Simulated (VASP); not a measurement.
# Sr2TaGaO6: the band gap up a ladder of functionals, part 3 of 5

Wanted: bands and gap of Sr2TaGaO6 from one functional after another. The start is a cell from a database of measured crystal structures.

VASP 6.6.1, plane waves and PAW; the level of theory is named at each step.

Still holding for the runs below: Spin-orbit coupling is off here; with elements this heavy it splits and shifts levels by tenths of an eV or more.

So far, least gap on mesh and path (eV): step 2 (bands, level LDA, k 4×4×4) 3.93; step 3 (bands, level r2SCAN, k 4×4×4) 4.53; step 4 (bands, level TB-mBJ, k 4×4×4) 5.28.

## Step 5: Bands with LAK, k 4×4×4

This step: LAK; plane waves and PAW (Sr_sv, Ta_pv, Ga_d, O) (VASP 6.6.1).

LAK is a meta-GGA built to open gaps without exact exchange.

The input, INCAR:

```
SYSTEM = Sr2TaGaO6
PREC = Accurate
ENCUT = 520
EDIFF = 1E-06
NELM = 100
ISMEAR = 0
SIGMA = 0.02
LREAL = .FALSE.
ALGO = Normal
METAGGA = LAK
LASPH = .TRUE.
NBANDS = 64
LORBIT = 11
LWAVE = .FALSE.
LCHARG = .FALSE.
KPAR = 8
```

The input, POSCAR:

```
Sr2TaGaO6
1.0
   -2.7876950000      2.7876950000      3.9474500000
    2.7876950000     -2.7876950000      3.9474500000
    2.7876950000      2.7876950000     -3.9474500000
Sr Ta Ga O
2 1 1 6
Direct
    0.7500000000      0.2500000000      0.5000000000
    0.2500000000      0.7500000000      0.5000000000
    0.5000000000      0.5000000000      0.0000000000
    0.0000000000      0.0000000000      0.0000000000
    0.2499000000      0.2499000000      0.0000000000
    0.7501000000      0.7501000000      0.0000000000
    0.2327000000      0.2671000000      0.4998000000
    0.2671000000      0.7673000000      0.0344000000
    0.7673000000      0.7329000000      0.5002000000
    0.7329000000      0.2327000000      0.9656000000
```

The input, KPOINTS:

```
Automatic mesh
0
Gamma
4 4 4
0 0 0
```

The input, KPOINTS_OPT:

```
Line mode
12
Line-mode
Reciprocal
  0.00000000   0.00000000   0.00000000 GAMMA
  0.00000000   0.00000000   0.50000000 X

  0.00000000   0.00000000   0.50000000 X
 -0.24936026   0.24936026   0.50000000 Y

 -0.24936026   0.24936026   0.50000000 Y
 -0.37468013   0.37468013   0.37468013 S

 -0.37468013   0.37468013   0.37468013 S
  0.00000000   0.00000000   0.00000000 GAMMA

  0.00000000   0.00000000   0.00000000 GAMMA
  0.50000000   0.50000000  -0.50000000 Z

  0.50000000   0.50000000  -0.50000000 Z
  0.37468013   0.62531987  -0.37468013 S1

  0.37468013   0.62531987  -0.37468013 S1
  0.00000000   0.50000000   0.00000000 N

  0.00000000   0.50000000   0.00000000 N
  0.25000000   0.25000000   0.25000000 P

  0.25000000   0.25000000   0.25000000 P
  0.50000000   0.50000000  -0.24936026 Y1

  0.50000000   0.50000000  -0.24936026 Y1
  0.50000000   0.50000000  -0.50000000 Z

  0.00000000   0.00000000   0.50000000 X
  0.25000000   0.25000000   0.25000000 P
```

The projector-augmented-wave data sets are Sr_sv, Ta_pv, Ga_d and O (PBE family, release 64).

Run with:

```bash
> mpirun -np 8 vasp_std
```

Log:

```text
[... set-up lines as in an earlier step ...]
 entering main loop
       N       E                     dE             d eps       ncg     rms          rms(c)
DAV:   1     0.867992791887E+03    0.86799E+03   -0.38410E+04  2128   0.158E+03
DAV:   2     0.955703360963E+02   -0.77242E+03   -0.69774E+03  2024   0.471E+02
DAV:   3    -0.681611834654E+01   -0.10239E+03   -0.99925E+02  2224   0.140E+02
DAV:   4    -0.133568254685E+02   -0.65407E+01   -0.63678E+01  2888   0.300E+01
[...]
DAV:  14     0.420216652216E+02   -0.20123E-04   -0.80234E-06  2104   0.141E-02    0.407E-03
DAV:  15     0.420216678331E+02    0.26114E-05   -0.67236E-07  1312   0.513E-03    0.174E-03
DAV:  16     0.420216679159E+02    0.82834E-07   -0.20280E-07  1160   0.249E-03
   1 F= 0.42021668E+02 E0= 0.42021668E+02  d E =-.181655E-52
 Start KPOINTS_OPT (optional k-point list driver)
k-point batch [1-14\132]
       N       E                     dE             ncg
DAV:   1     0.271537736977E+04   -0.14505E+05     2112
DAV:   2    -0.844144810006E+04   -0.11157E+05     1968
DAV:   3    -0.995439522645E+04   -0.15129E+04     2248
DAV:   4    -0.100265820847E+05   -0.72187E+02     2408
DAV:   5    -0.100288116665E+05   -0.22296E+01     2576
DAV:   6    -0.100288542411E+05   -0.42575E-01     2320
DAV:   7    -0.100288550050E+05   -0.76388E-03     2552
DAV:   8    -0.100288550231E+05   -0.18166E-04     2184
DAV:   9    -0.100288550234E+05   -0.27049E-06     1600
[...]
k-point batch [127-132\132]
       N       E                     dE             ncg
DAV:   1     0.181165030865E+05   -0.11547E+05      912
DAV:   2     0.134565049230E+05   -0.46600E+04      832
DAV:   3     0.128418721205E+05   -0.61463E+03      960
DAV:   4     0.128091840967E+05   -0.32688E+02     1072
DAV:   5     0.128082934606E+05   -0.89064E+00     1088
DAV:   6     0.128082788665E+05   -0.14594E-01     1008
DAV:   7     0.128082786780E+05   -0.18855E-03     1104
DAV:   8     0.128082786743E+05   -0.36820E-05      904
DAV:   9     0.128082786742E+05   -0.61529E-07      720
```

It took 4.2 min on 8 MPI ranks of Intel Xeon 6975P-C (Granite Rapids), shared host; peak memory 3.5 GiB; 30 min of CPU time.

Parts of OUTCAR (step 5):

```text
  Total        3.8424611      3.8424611      4.1578306     -0.0000247     -0.0000000      0.0000000
  in kB       50.1710194     50.1710194     54.2887983     -0.0003221     -0.0000000      0.0000000
  external PRESSURE =      51.5436124 kB  Pullay stress =       0.0000000 kB

 POSITION                                       TOTAL-FORCE (eV/Angst)
 -----------------------------------------------------------------------------------
     -0.00000      2.78770      1.97372         0.000000     -0.000000      0.000000
      2.78770     -0.00000      1.97372         0.000000     -0.000000      0.000000
      0.00000      0.00000      3.94745         0.000000     -0.000000      0.000000
      0.00000      0.00000      0.00000         0.000000     -0.000000      0.000000
      0.00000      0.00000      1.97294         0.000000     -0.000000     -0.106755
      0.00000      0.00000      5.92196         0.000000     -0.000000      0.106755
      1.48919      1.29739      0.00000        -0.021993     -0.101436     -0.000000
      1.49030     -1.29851      3.94745         0.101436     -0.021993      0.000000
      1.29851      1.49030      3.94745         0.021993      0.101436      0.000000
      1.29739      4.08620      0.00000        -0.101436      0.021993      0.000000
 -----------------------------------------------------------------------------------
    total drift:                                0.000000      0.000000     -0.000000

  FREE ENERGIE OF THE ION-ELECTRON SYSTEM (eV)
  ---------------------------------------------------
  free  energy   TOTEN  =        42.0216679159 eV

  energy  without entropy=       42.0216679159  energy(sigma->0) =       42.02166792

[... 2 parts as in an earlier step ...]

[... 1 further part left out ...]
[key lines of the parts left out:]
E-fermi :   3.3065
```

At this level the cell is under a pressure of 5.2 GPa, so at these settings it is away from equilibrium.

The electronic bands at the labelled points (eV, zero at the valence-band top; v1 is the highest filled band, c1 the lowest empty one):

```
          point     v4     v3     v2     v1    c1    c2    c3    c4
              Γ  -0.60  -0.08   0.00   0.00  4.77  4.77  4.79  6.04
0.45 of the way  -0.85  -0.48  -0.48  -0.03  4.84  5.25  5.26  6.81
              X  -1.42  -0.99  -0.98  -0.07  4.95  5.64  5.90  6.41
0.45 of the way  -1.11  -1.11  -1.00  -0.17  5.04  5.62  5.90  6.54
              Y  -1.43  -1.18  -0.54  -0.52  5.34  5.36  5.90  6.87
0.45 of the way  -1.36  -0.97  -0.76  -0.37  5.20  5.53  5.87  6.82
              S  -1.11  -1.04  -0.78  -0.30  5.10  5.71  5.75  6.78
0.45 of the way  -0.69  -0.50  -0.44  -0.30  5.14  5.15  5.25  7.30
              Γ  -0.60  -0.08   0.00   0.00  4.77  4.77  4.79  6.04
0.55 of the way  -0.93  -0.62  -0.62  -0.07  4.88  5.41  5.41  7.03
              Z  -1.50  -0.95  -0.95  -0.10  4.96  5.91  5.91  6.17
0.45 of the way  -1.36  -1.08  -0.91  -0.14  5.00  5.86  5.87  6.31
             S1  -1.11  -1.04  -0.78  -0.30  5.10  5.71  5.75  6.78
0.45 of the way  -0.92  -0.75  -0.62  -0.47  5.17  5.44  5.49  7.56
              N  -0.65  -0.56  -0.47  -0.44  5.15  5.20  5.25  7.94
0.45 of the way  -0.89  -0.68  -0.61  -0.55  5.27  5.28  5.50  7.64
              P  -1.46  -1.18  -0.54  -0.54  5.37  5.37  5.78  6.97
0.45 of the way  -1.10  -1.01  -0.81  -0.29  5.11  5.66  5.70  6.87
             Y1  -1.43  -1.18  -0.54  -0.52  5.34  5.36  5.90  6.87
0.45 of the way  -1.13  -1.04  -1.01  -0.22  5.08  5.70  5.91  6.53
              Z  -1.50  -0.95  -0.95  -0.10  4.96  5.91  5.91  6.17
      jump to X  -1.42  -0.99  -0.98  -0.07  4.95  5.64  5.90  6.41
0.45 of the way  -1.13  -1.10  -1.05  -0.17  5.04  5.71  5.75  6.60
              P  -1.46  -1.18  -0.54  -0.54  5.37  5.37  5.78  6.97
```

Of the projections kept (Sr, Ta, Ga, O), the largest for each band there; the rest of the weight can lie on other orbitals:

```csv
point,v4,v3,v2,v1,c1,c2,c3,c4
Γ,O 0.96,O 0.99,O 1.00,O 1.00,Ta 0.76,Ta 0.76,Ta 0.77,Sr 0.94
X,O 0.92,O 0.94,O 0.94,O 0.98,Ta 0.86,Ta 0.62,Ta 0.73,Ta 0.48
Y,O 0.93,O 0.86,O 0.97,O 0.96,Ta 0.78,Ta 0.79,Ta 0.73,Ga 0.41
S,O 0.93,O 0.95,O 0.92,O 0.97,Ta 0.82,Ta 0.75,Ta 0.74,Ga 0.42
Γ,O 0.96,O 0.99,O 1.00,O 1.00,Ta 0.76,Ta 0.76,Ta 0.77,Sr 0.94
Z,O 0.92,O 0.94,O 0.94,O 0.97,Ta 0.86,Ta 0.74,Ta 0.74,Ga 0.43
```

The gap is 4.77 eV, direct at Γ. Against LDA that is +0.83 eV; this run took 2.8 times the core time.

## Step 6: Bands with TPSS, k 4×4×4

This step: TPSS; plane waves and PAW (Sr_sv, Ta_pv, Ga_d, O) (VASP 6.6.1).

TPSS is an older meta-GGA.

INCAR, as its differences from that of step 5:

```diff
@@ -9,3 +9,3 @@
 ALGO = Normal
-METAGGA = LAK
+METAGGA = TPSS
 LASPH = .TRUE.
```

POSCAR is that of step 5.

KPOINTS is that of step 5.

KPOINTS_OPT is that of step 5.

Run with:

```bash
> mpirun -np 8 vasp_std
```

Log:

```text
[... set-up lines as in an earlier step ...]
 entering main loop
       N       E                     dE             d eps       ncg     rms          rms(c)
DAV:   1     0.959730717918E+03    0.95973E+03   -0.38176E+04  2008   0.167E+03
DAV:   2     0.127653789571E+03   -0.83208E+03   -0.74656E+03  1912   0.533E+02
DAV:   3    -0.663357370108E+00   -0.12832E+03   -0.12269E+03  2240   0.183E+02
DAV:   4    -0.770893205756E+01   -0.70456E+01   -0.69608E+01  2368   0.435E+01
[...]
DAV:  14    -0.116102395420E+03   -0.18227E-04   -0.39910E-05  2208   0.371E-02    0.145E-02
DAV:  15    -0.116102401293E+03   -0.58733E-05   -0.10050E-05  2144   0.168E-02    0.686E-03
DAV:  16    -0.116102402282E+03   -0.98831E-06   -0.96308E-07  1520   0.531E-03
   1 F= -.11610240E+03 E0= -.11610240E+03  d E =-.100202E-44
 Start KPOINTS_OPT (optional k-point list driver)
k-point batch [1-14\132]
       N       E                     dE             ncg
DAV:   1     0.269545056648E+04   -0.14525E+05     2112
DAV:   2    -0.800568411880E+04   -0.10701E+05     1936
DAV:   3    -0.951665071976E+04   -0.15110E+04     2248
DAV:   4    -0.959271898399E+04   -0.76068E+02     2408
DAV:   5    -0.959530303782E+04   -0.25841E+01     2584
DAV:   6    -0.959536735967E+04   -0.64322E-01     2344
DAV:   7    -0.959536857011E+04   -0.12104E-02     2648
DAV:   8    -0.959536860325E+04   -0.33136E-04     2112
DAV:   9    -0.959536860366E+04   -0.41659E-06     1608
[...]
k-point batch [127-132\132]
       N       E                     dE             ncg
DAV:   1     0.180912883345E+05   -0.11572E+05      928
DAV:   2     0.136430079522E+05   -0.44483E+04      832
DAV:   3     0.130284391349E+05   -0.61457E+03      968
DAV:   4     0.129930525957E+05   -0.35387E+02     1040
DAV:   5     0.129919477682E+05   -0.11048E+01     1136
DAV:   6     0.129919327023E+05   -0.15066E-01     1032
DAV:   7     0.129919324403E+05   -0.26196E-03     1096
DAV:   8     0.129919324362E+05   -0.41551E-05      960
DAV:   9     0.129919324361E+05   -0.10175E-06      712
```

Elapsed: 4.5 min, on 8 MPI ranks; peak memory 3.5 GiB; 29 min of CPU time.

OUTCAR, selected parts (step 6):

```text
  Total        2.6331007      2.6331007      2.9176304      0.0000005     -0.0000000      0.0000000
  in kB       34.3803992     34.3803992     38.0955039      0.0000069     -0.0000000      0.0000000
  external PRESSURE =      35.6187674 kB  Pullay stress =       0.0000000 kB

 POSITION                                       TOTAL-FORCE (eV/Angst)
 -----------------------------------------------------------------------------------
     -0.00000      2.78770      1.97372        -0.000000      0.000000     -0.000000
      2.78770     -0.00000      1.97372        -0.000000     -0.000000     -0.000000
      0.00000      0.00000      3.94745        -0.000000     -0.000000     -0.000000
      0.00000      0.00000      0.00000        -0.000000      0.000000     -0.000000
      0.00000      0.00000      1.97294        -0.000000     -0.000000     -0.235749
      0.00000      0.00000      5.92196        -0.000000      0.000000      0.235749
      1.48919      1.29739      0.00000        -0.106898     -0.198684      0.000000
      1.49030     -1.29851      3.94745         0.198684     -0.106898     -0.000000
      1.29851      1.49030      3.94745         0.106898      0.198684     -0.000000
      1.29739      4.08620      0.00000        -0.198684      0.106898      0.000000
 -----------------------------------------------------------------------------------
    total drift:                                0.000000      0.000000     -0.000000

  FREE ENERGIE OF THE ION-ELECTRON SYSTEM (eV)
  ---------------------------------------------------
  free  energy   TOTEN  =      -116.1024022817 eV

  energy  without entropy=     -116.1024022817  energy(sigma->0) =     -116.10240228

[... 2 parts as in an earlier step ...]

[... 1 further part left out ...]
[key lines of the parts left out:]
E-fermi :   3.2871
```

At this level the cell is under a pressure of 3.6 GPa, so at these settings it is away from equilibrium.

Electronic bands along the path, in eV, zero at the valence-band top; v1 is the highest filled band, c1 the lowest empty one:

```csv
point,v4,v3,v2,v1,c1,c2,c3,c4
Γ,-0.58,-0.08,0.00,0.00,4.14,4.14,4.17,5.31
0.45 of the way,-0.85,-0.49,-0.48,-0.03,4.21,4.66,4.66,6.16
X,-1.45,-0.97,-0.97,-0.07,4.32,5.02,5.34,5.76
0.45 of the way,-1.12,-1.10,-1.00,-0.17,4.43,5.03,5.34,5.86
Y,-1.44,-1.17,-0.55,-0.53,4.75,4.77,5.35,6.15
0.45 of the way,-1.39,-0.95,-0.78,-0.37,4.60,4.95,5.31,6.10
S,-1.13,-1.06,-0.76,-0.30,4.49,5.14,5.19,6.07
0.45 of the way,-0.70,-0.51,-0.43,-0.30,4.54,4.54,4.66,6.69
Γ,-0.58,-0.08,0.00,0.00,4.14,4.14,4.17,5.31
0.55 of the way,-0.93,-0.62,-0.62,-0.07,4.26,4.83,4.83,6.19
Z,-1.53,-0.93,-0.93,-0.09,4.34,5.35,5.35,5.47
0.45 of the way,-1.39,-1.07,-0.90,-0.14,4.38,5.30,5.31,5.61
S1,-1.13,-1.06,-0.76,-0.30,4.49,5.14,5.19,6.07
0.45 of the way,-0.92,-0.76,-0.60,-0.47,4.56,4.85,4.91,6.79
N,-0.65,-0.56,-0.45,-0.43,4.53,4.59,4.66,7.38
0.45 of the way,-0.89,-0.66,-0.62,-0.55,4.66,4.68,4.92,6.87
P,-1.48,-1.18,-0.55,-0.55,4.78,4.78,5.21,6.27
0.45 of the way,-1.11,-1.03,-0.79,-0.29,4.49,5.08,5.14,6.16
Y1,-1.44,-1.17,-0.55,-0.53,4.75,4.77,5.35,6.15
0.45 of the way,-1.13,-1.03,-1.03,-0.22,4.48,5.13,5.35,5.82
Z,-1.53,-0.93,-0.93,-0.09,4.34,5.35,5.35,5.47
jump to X,-1.45,-0.97,-0.97,-0.07,4.32,5.02,5.34,5.76
0.45 of the way,-1.14,-1.10,-1.03,-0.17,4.43,5.12,5.19,5.92
P,-1.48,-1.18,-0.55,-0.55,4.78,4.78,5.21,6.27
```

Of the projections kept (Sr, Ta, Ga, O), the largest for each band there; the rest of the weight can lie on other orbitals:

| point | v4 | v3 | v2 | v1 | c1 | c2 | c3 | c4 |
| --- | --- | --- | --- | --- | --- | --- | --- | --- |
| Γ | O 0.96 | O 0.99 | O 1.00 | O 1.00 | Ta 0.74 | Ta 0.74 | Ta 0.74 | O 0.43 |
| X | O 0.91 | O 0.94 | O 0.94 | O 0.98 | Ta 0.85 | Ta 0.56 | Ta 0.70 | Ta 0.48 |
| Y | O 0.92 | O 0.85 | O 0.97 | O 0.96 | Ta 0.76 | Ta 0.77 | Ta 0.70 | Ga 0.41 |
| S | O 0.93 | O 0.95 | O 0.92 | O 0.97 | Ta 0.80 | Ta 0.72 | Ta 0.71 | Ga 0.42 |
| Γ | O 0.96 | O 0.99 | O 1.00 | O 1.00 | Ta 0.74 | Ta 0.74 | Ta 0.74 | O 0.43 |
| Z | O 0.91 | O 0.94 | O 0.94 | O 0.97 | Ta 0.85 | Ta 0.70 | Ta 0.70 | Ga 0.43 |

The gap is 4.14 eV, direct at Γ. Against LDA that is +0.20 eV; this run took 3.1 times the core time.

## Step 7: Starting orbitals for the hybrid

This step: LDA; plane waves and PAW (Sr_sv, Ta_pv, Ga_d, O) (VASP 6.6.1).

A hybrid converges badly from random orbitals, so a cheap semilocal run writes a WAVECAR on the same mesh first.

The input, INCAR:

```
SYSTEM = Sr2TaGaO6
PREC = Accurate
ENCUT = 520
EDIFF = 1E-05
NELM = 100
ISMEAR = 0
SIGMA = 0.02
LREAL = .FALSE.
ALGO = Normal
GGA = CA
NBANDS = 50
LASPH = .TRUE.
LORBIT = 11
LWAVE = .TRUE.
LCHARG = .FALSE.
KPAR = 8
```

POSCAR is that of step 6.

KPOINTS is that of step 6.

Run with:

```bash
> mpirun -np 8 vasp_std
```

Log:

```text
[banner, memory and clock lines left out]
running    8 mpi-ranks, on    1 nodes
 distrk:  each k-point on    1 cores,    8 groups
 distr:  one band on    1 cores,    1 groups

 POSCAR found type information on POSCAR SrTaGaO
 POSCAR found :  4 types and      10 ions
 [... a notice as in an earlier step ...]

 [... a notice as in an earlier step ...]

 LDA part: xc-table for (Slater(with rela. corr.)+CA(PZ))
 , standard interpolation
 POSCAR, INCAR and KPOINTS ok, starting setup
 FFT: planning ... GRIDC
 FFT: planning ... GRID_SOFT
 FFT: planning ... GRID
 WAVECAR not read
 entering main loop
       N       E                     dE             d eps       ncg     rms          rms(c)
DAV:   1     0.880809390080E+03    0.88081E+03   -0.40492E+04  1538   0.201E+03
DAV:   2     0.279585483023E+02   -0.85285E+03   -0.80415E+03  1560   0.554E+02
DAV:   3    -0.898708556669E+02   -0.11783E+03   -0.11367E+03  1816   0.172E+02
DAV:   4    -0.950197960714E+02   -0.51489E+01   -0.51126E+01  1800   0.367E+01
DAV:   5    -0.952882342828E+02   -0.26844E+00   -0.26803E+00  2368   0.671E+00    0.423E+01
DAV:   6    -0.842117840375E+02    0.11076E+02   -0.53285E+01  2004   0.458E+01    0.254E+01
DAV:   7    -0.839965538040E+02    0.21523E+00   -0.38105E+00  1752   0.921E+00    0.147E+01
DAV:   8    -0.838544894945E+02    0.14206E+00   -0.67828E-01  1828   0.466E+00    0.157E+00
DAV:   9    -0.838422641905E+02    0.12225E-01   -0.84826E-02  2168   0.170E+00    0.389E-01
DAV:  10    -0.838417940177E+02    0.47017E-03   -0.98028E-03  2150   0.517E-01    0.143E-01
DAV:  11    -0.838418560513E+02   -0.62034E-04   -0.11569E-03  1864   0.182E-01    0.604E-02
DAV:  12    -0.838418285143E+02    0.27537E-04   -0.14947E-04  1902   0.631E-02    0.237E-02
DAV:  13    -0.838418231174E+02    0.53970E-05   -0.35150E-05  1464   0.343E-02
   1 F= -.83841823E+02 E0= -.83841823E+02  d E =-.629408E-55
 writing wavefunctions
```

It took 14 s on 8 MPI ranks; peak memory 2.3 GiB.

OUTCAR, selected parts (step 7):

```text
   k-points           NKPTS =     14   k-points in BZ     NKDIM =     14   number of bands    NBANDS=     50

   NELECT =      80.0000    total number of electrons

 E-fermi :   3.0975

 k-point     1 :       0.0000    0.0000    0.0000
  band No.  band energies     occupation
    ...
     36       2.2996      2.00000
     37       2.2996      2.00000
     38       2.7954      2.00000
     39       2.8792      2.00000
     40       2.8792      2.00000
     41       6.8144      0.00000
     42       6.8144      0.00000
     43       6.8438      0.00000
     44       7.9757      0.00000
     45       8.0948      0.00000
    ...

  Total       -3.8337620     -3.8337620     -3.6338718      0.0000000      0.0000000      0.0000000
  in kB      -50.0574342    -50.0574342    -47.4474685      0.0000001      0.0000000      0.0000000
  external PRESSURE =     -49.1874456 kB  Pullay stress =       0.0000000 kB

 POSITION                                       TOTAL-FORCE (eV/Angst)
 -----------------------------------------------------------------------------------
     -0.00000      2.78770      1.97372         0.000000      0.000000     -0.000000
      2.78770     -0.00000      1.97372         0.000000      0.000000     -0.000000
      0.00000      0.00000      3.94745         0.000000      0.000000     -0.000000
      0.00000      0.00000      0.00000         0.000000      0.000000     -0.000000
      0.00000      0.00000      1.97294         0.000000      0.000000     -0.055636
      0.00000      0.00000      5.92196         0.000000      0.000000      0.055636
      1.48919      1.29739      0.00000         0.024240     -0.076292      0.000000
      1.49030     -1.29851      3.94745         0.076292      0.024240      0.000000
      1.29851      1.49030      3.94745        -0.024240      0.076292     -0.000000
      1.29739      4.08620      0.00000        -0.076292     -0.024240     -0.000000
 -----------------------------------------------------------------------------------
    total drift:                                0.000000      0.000000     -0.000000

  FREE ENERGIE OF THE ION-ELECTRON SYSTEM (eV)
  ---------------------------------------------------
  free  energy   TOTEN  =       -83.8418231174 eV

  energy  without entropy=      -83.8418231174  energy(sigma->0) =      -83.84182312

[... 7 parts as in an earlier step ...]

[... 9 further parts left out ...]
```

The gap is read on the k-mesh alone, so it is an upper bound where the band edges lie off the mesh.

This step gave:

```
SCF cycles                     : 13
bands                          : 50
free energy (TOTEN)            : -83.8418 eV
Fermi energy                   : 3.098 eV
pressure                       : -4.919 GPa
gap on the k-mesh              : 3.935 eV
least direct gap on the k-mesh : 3.935 eV
```

Force by atom:

```csv
atom,x (eV/Å),y (eV/Å),z (eV/Å),size
Sr1,0.0000,0.0000,0.0000,0.0000
Sr2,0.0000,0.0000,0.0000,0.0000
Ta3,0.0000,0.0000,0.0000,0.0000
Ga4,0.0000,0.0000,0.0000,0.0000
O5,0.0000,0.0000,-0.0556,0.0556
O6,0.0000,0.0000,0.0556,0.0556
O7,0.0242,-0.0763,0.0000,0.0801
O8,0.0763,0.0242,0.0000,0.0801
O9,-0.0242,0.0763,0.0000,0.0801
O10,-0.0763,-0.0242,0.0000,0.0801
```

(Part 3 of 5 ends here.)

[Lines on the potential files, build, host, timing and source positions are cut from VASP's logs without a mark.]

[Logs are printed without paths, hosts, clocks, repeated set-up lines and the standing remarks that a program may print on its own settings, such as how far it seeks lower states.]

[Hosts, paths, dates, database ids (printed as entryN), source tags and the programs' standing remarks are cut or masked in the printed files.]

[A measured line is paired with the nearest computed mode of its activity, which favours agreement.]

[In band tables of VASP the shares of atoms and orbitals are scaled to a sum of 1 inside the atoms' spheres.]
